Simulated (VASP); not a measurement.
# Li3ScF6 (Fm-3m) in VASP: single point with PBEsol

Aim: the single point of Li3ScF6 with PBEsol.

All numbers are computed with VASP 6.6.1; they aren't measurements. Logs are shortened: lines on timing, memory, paths and dates and some standing lists are left out, and cuts for length are marked.

## 1. The cell of the first run

Symmetry: Fm-3m, No. 225, cubic system. The conventional cell has a = 7.944 Å, b = 7.944 Å, c = 7.944 Å, α = 90.00°, β = 90.00°, γ = 90.00°. Within 3.7 Å of Li (site symmetry -43m) lie 12 F at 2.81 Å and 4 Li at 3.44 Å and 4 Sc at 3.44 Å. Within 2.6 Å of Li (site symmetry m-3m) lie 6 F at 1.97 Å. Sc (site symmetry m-3m) has 6 F at 2.00 Å within 2.7 Å. Within 2.6 Å of F (site symmetry 4mm) lie 1 Li at 1.97 Å and 1 Sc at 2.00 Å.

## 2. Single point, PBEsol

File INCAR:

```
SYSTEM = Li3ScF6
PREC = Accurate
ENCUT = 520
EDIFF = 1E-6
ISMEAR = 0
SIGMA = 0.01
LREAL = .FALSE.
LASPH = .TRUE.
NELM = 60
ALGO = Normal
ISIF = 2
LWAVE = .FALSE.
LCHARG = .FALSE.
GGA = PS
NBANDS = 42
```

File KPOINTS:

```
regular mesh
0
G
  3 3 3
  0 0 0
```

File POSCAR:

```
Li3ScF6
1.0
    0.0000000000      3.9718990000      3.9718990000
    3.9718990000      0.0000000000      3.9718990000
    3.9718990000      3.9718990000      0.0000000000
Li Sc F
3 1 6
Direct
    0.2500000000      0.2500000000      0.2500000000
    0.7500000000      0.7500000000      0.7500000000
    0.5000000000      0.5000000000      0.5000000000
    0.0000000000      0.0000000000      0.0000000000
    0.2520649996      0.2520649996      0.7479350004
    0.2520649996      0.7479350004      0.7479350004
    0.7479350004      0.7479350004      0.2520649996
    0.2520649996      0.7479350004      0.2520649996
    0.7479350004      0.2520649996      0.7479350004
    0.7479350004      0.2520649996      0.2520649996
```

Potentials or basis: VASP PAW PBE potentials, release 64 (Li_sv, Sc_sv, F).

Command:

```
$ cat potpaw_PBE.64/Li_sv/POTCAR potpaw_PBE.64/Sc_sv/POTCAR potpaw_PBE.64/F/POTCAR > POTCAR
$ mpirun -np 1 vasp_std > vasp.out
```

OUTCAR:

```text
SYSTEM = Li3ScF6
   PREC = Accurate
   ENCUT = 520
   EDIFF = 1E-6
   ISMEAR = 0
   LREAL = .FALSE.
   LASPH = .TRUE.
   NELM = 60
   ISIF = 2
   GGA = PS

 ion  position               nearest neighbor table
   1  0.250  0.250  0.250-
   2  0.750  0.750  0.750-
   3  0.500  0.500  0.500-   5 1.97   6 1.97   7 1.97   8 1.97   9 1.97  10 1.97
   4  0.000  0.000  0.000-   5 2.00   6 2.00   7 2.00   8 2.00   9 2.00  10 2.00
   5  0.252  0.252  0.748-   3 1.97   4 2.00
   6  0.252  0.748  0.748-   3 1.97   4 2.00
   7  0.748  0.748  0.252-   3 1.97   4 2.00
   8  0.252  0.748  0.252-   3 1.97   4 2.00
   9  0.748  0.252  0.748-   3 1.97   4 2.00
  10  0.748  0.252  0.252-   3 1.97   4 2.00

  LATTYP: Found a face centered cubic cell.
 ALAT       =     7.9437980000

  Lattice vectors:

 A1 = (   0.0000000000,   3.9718990000,   3.9718990000)
 A2 = (   3.9718990000,   0.0000000000,   3.9718990000)
 A3 = (   3.9718990000,   3.9718990000,   0.0000000000)

Analysis of symmetry for initial positions (statically):
=====================================================================
 Subroutine PRICEL returns:
 Original cell was already a primitive cell.

 Routine SETGRP: Setting up the symmetry group for a
 face centered cubic supercell.

 Subroutine GETGRP returns: Found 48 space group operations
 (whereof 48 operations were pure point group operations)
 out of a pool of 48 trial point group operations.

The static configuration has the point symmetry O_h .

Analysis of symmetry for dynamics (positions and initial velocities):
=====================================================================
 Subroutine PRICEL returns:
 Original cell was already a primitive cell.

 Routine SETGRP: Setting up the symmetry group for a
 face centered cubic supercell.

 Subroutine GETGRP returns: Found 48 space group operations
 (whereof 48 operations were pure point group operations)
 out of a pool of 48 trial point group operations.

The dynamic configuration has the point symmetry O_h .

 Subroutine INISYM returns: Found 48 space group operations
 (whereof 48 operations are pure point group operations),
 and found     1 'primitive' translations

----------------------------------------------------------------------------------------

                                     Primitive cell

  volume of cell :     125.3212

[... 90 lines left out ...]
   ISYM   =      2    0-nonsym 1-usesym 2-fastsym
   POTIM  = 0.5000    time-step for ionic-motion
   TEBEG  =    0.0;   TEEND  =   0.0 temperature during run
   PSTRESS=    0.0 pullay stress
   NELECT =      62.0000    total number of electrons
   NUPDOWN=      -1.0000    fix difference up-down
   EMIN   =  10.00;   EMAX   =-10.00  energy-range for DOS
   EFERMI =   0.00;   METHOD = LEGACY
   ISMEAR =     0;   SIGMA  =   0.01  broadening in eV -4-tet -1-fermi 0-gaus
   EFERMI_NEDOS =   21; number of points for ismear=-14 and -15
   IALGO  =     38    algorithm
   IMIX   =      4    mixing-type and parameters
     AMIX     =   0.40;   BMIX     =  1.00
     AMIX_MAG =   1.60;   BMIX_MAG =  1.00
  volume/ion in A,a.u.               =      12.53        84.57
  Fermi-wavevector in a.u.,A,eV,Ry     =   1.294784  2.446786 22.809686  1.676465
  Thomas-Fermi vector in A             =   2.426345
   LORBIT       =      0    0 simple, 1 ext, 2 COOP (PROOUT), +10 PAW based schemes
   GGA     = PS    functional components
   LHFCALC =     F    Hartree Fock is set to
   AEXX    =    0.0000 exact exchange contribution
   IVDW    =     0    specifies the selected vdW correction
   LEPSILON=     F    determine dielectric tensor
   LRPA    =     F    only Hartree local field effects (RPA)
 non-spin polarized calculation
 Gauss-broadening in eV      SIGMA  =   0.01
  energy-cutoff  :      520.00
  volume of cell :      125.32
 maximum number of plane-waves:      3399
 NGX is ok and might be reduce to    42
   NGX = 21   NGY = 21   NGZ = 21

 number of electron      62.0000018 magnetization

 Free energy of the ion-electron system (eV)
  ---------------------------------------------------
  ext. energy  EPLUGINS =         0.00000000
  ---------------------------------------------------
  free energy    TOTEN  =       -55.42502662 eV

  energy without entropy =      -55.42502662  energy(sigma->0) =      -55.42502662

 E-fermi :  -1.9142     XC(G=0):  -8.8522

 val. band max:       -2.0973174083   @ k =   0.0000   0.0000   0.0000
 cond. band min:       3.7744458541   @ k =   0.0000   0.0000   0.0000
 fundamental gap:      5.8717632624
 Fermi energy:        -1.9142161697

 k-point     1 :       0.0000    0.0000    0.0000
  band No.  band energies     occupation
      1     -47.6105      2.00000
      2     -45.4513      2.00000
      3     -45.4505      2.00000
      4     -41.7267      2.00000
      5     -26.7005      2.00000
      6     -26.7005      2.00000
[... 169 lines left out ...]
     41       8.7259      0.00000
     42       9.4967      0.00000

------------------------ aborting loop because EDIFF is reached ----------------------------------------

  FORCE on cell =-STRESS in cart. coord.  units (eV):
  Direction    XX          YY          ZZ          XY          YZ          ZX
  --------------------------------------------------------------------------------------
  -------------------------------------------------------------------------------------
  Total       -2.1629788     -2.1629788     -2.1629788      0.0000000      0.0000000     -0.0000000
  in kB      -27.6527455    -27.6527455    -27.6527455      0.0000000      0.0000000     -0.0000000
  external PRESSURE =     -27.6527455 kB  Pullay stress =       0.0000000 kB

 VOLUME and BASIS-vectors are now :
 -----------------------------------------------------------------------------
  energy-cutoff  :      520.00
  volume of cell :      125.32
      direct lattice vectors                 reciprocal lattice vectors
     0.000000000  3.971899000  3.971899000    -0.125884369  0.125884369  0.125884369
     3.971899000  0.000000000  3.971899000     0.125884369 -0.125884369  0.125884369
     3.971899000  3.971899000  0.000000000     0.125884369  0.125884369 -0.125884369

 POSITION                                       TOTAL-FORCE (eV/Angst)
 -----------------------------------------------------------------------------------
      1.98595      1.98595      1.98595         0.000000      0.000000      0.000000
      5.95785      5.95785      5.95785        -0.000000      0.000000     -0.000000
      3.97190      3.97190      3.97190         0.000000      0.000000      0.000000
      0.00000      0.00000      0.00000         0.000000      0.000000      0.000000
      3.97190      3.97190      2.00235         0.000000      0.000000     -0.134224
      5.94144      3.97190      3.97190         0.134224      0.000000      0.000000
      3.97190      3.97190      5.94144         0.000000      0.000000      0.134224
      3.97190      2.00235      3.97190         0.000000     -0.134224      0.000000
      3.97190      5.94144      3.97190         0.000000      0.134224      0.000000
      2.00235      3.97190      3.97190        -0.134224      0.000000      0.000000
 -----------------------------------------------------------------------------------
    total drift:                                0.000000      0.000000      0.000000

  FREE ENERGIE OF THE ION-ELECTRON SYSTEM (eV)
  ---------------------------------------------------
  free  energy   TOTEN  =       -55.4250266175 eV

  energy  without entropy=      -55.4250266175  energy(sigma->0) =      -55.42502662
```

OSZICAR:

```text
N       E                     dE             d eps       ncg     rms          rms(c)
DAV:   1     0.812219345216E+03    0.81222E+03   -0.28935E+04   336   0.156E+03
DAV:   2     0.237965314908E+02   -0.78842E+03   -0.76118E+03   408   0.487E+02
DAV:   3    -0.531696527518E+02   -0.76966E+02   -0.75910E+02   432   0.163E+02
DAV:   4    -0.610766038044E+02   -0.79070E+01   -0.78611E+01   616   0.419E+01
DAV:   5    -0.618366754404E+02   -0.76007E+00   -0.75833E+00   504   0.916E+00    0.187E+01
DAV:   6    -0.555494765333E+02    0.62872E+01   -0.20585E+01   568   0.410E+01    0.833E+00
DAV:   7    -0.554977815770E+02    0.51695E-01   -0.18639E+00   472   0.635E+00    0.514E+00
DAV:   8    -0.554484806649E+02    0.49301E-01   -0.54503E-01   504   0.516E+00    0.146E+00
DAV:   9    -0.554322791046E+02    0.16202E-01   -0.50278E-02   456   0.126E+00    0.831E-01
DAV:  10    -0.554249676096E+02    0.73115E-02   -0.27666E-02   488   0.950E-01    0.211E-01
DAV:  11    -0.554249290721E+02    0.38537E-04   -0.53268E-03   488   0.347E-01    0.592E-02
DAV:  12    -0.554250920235E+02   -0.16295E-03   -0.83935E-04   560   0.213E-01    0.654E-02
DAV:  13    -0.554250243167E+02    0.67707E-04   -0.29339E-04   512   0.135E-01    0.118E-02
DAV:  14    -0.554250270250E+02   -0.27083E-05   -0.13796E-05   512   0.353E-02    0.168E-02
DAV:  15    -0.554250266175E+02    0.40747E-06   -0.20304E-06   424   0.161E-02
   1 F= -.55425027E+02 E0= -.55425027E+02  d E =-.154615-148
```

Run time: 45 s. Hardware: 1 thread of Intel Xeon 8259CL, shared host; peak memory 0.25 GiB.

What came out:

* Free energy: -55.4250 eV
* Largest force: 0.134 eV/Å
* Band gap on the k mesh: 5.87 eV

Forces on the atoms (eV/Å):
```
Li   0.000  0.000  0.000
Li   0.000  0.000  0.000
Li   0.000  0.000  0.000
Sc   0.000  0.000  0.000
F    0.000  0.000 -0.134
F    0.134  0.000  0.000
F    0.000  0.000  0.134
F    0.000 -0.134  0.000
F    0.000  0.134  0.000
F   -0.134  0.000  0.000
```

Caveat: the k points lie up to 0.46 Å⁻¹ apart; the cutoff is under 1.25 times the usual one of these potentials, so pressure, stress and relaxed cells hold a basis-set (Pulay) error; the PAW data sets were made with another functional, which shifts forces and pressure a little.
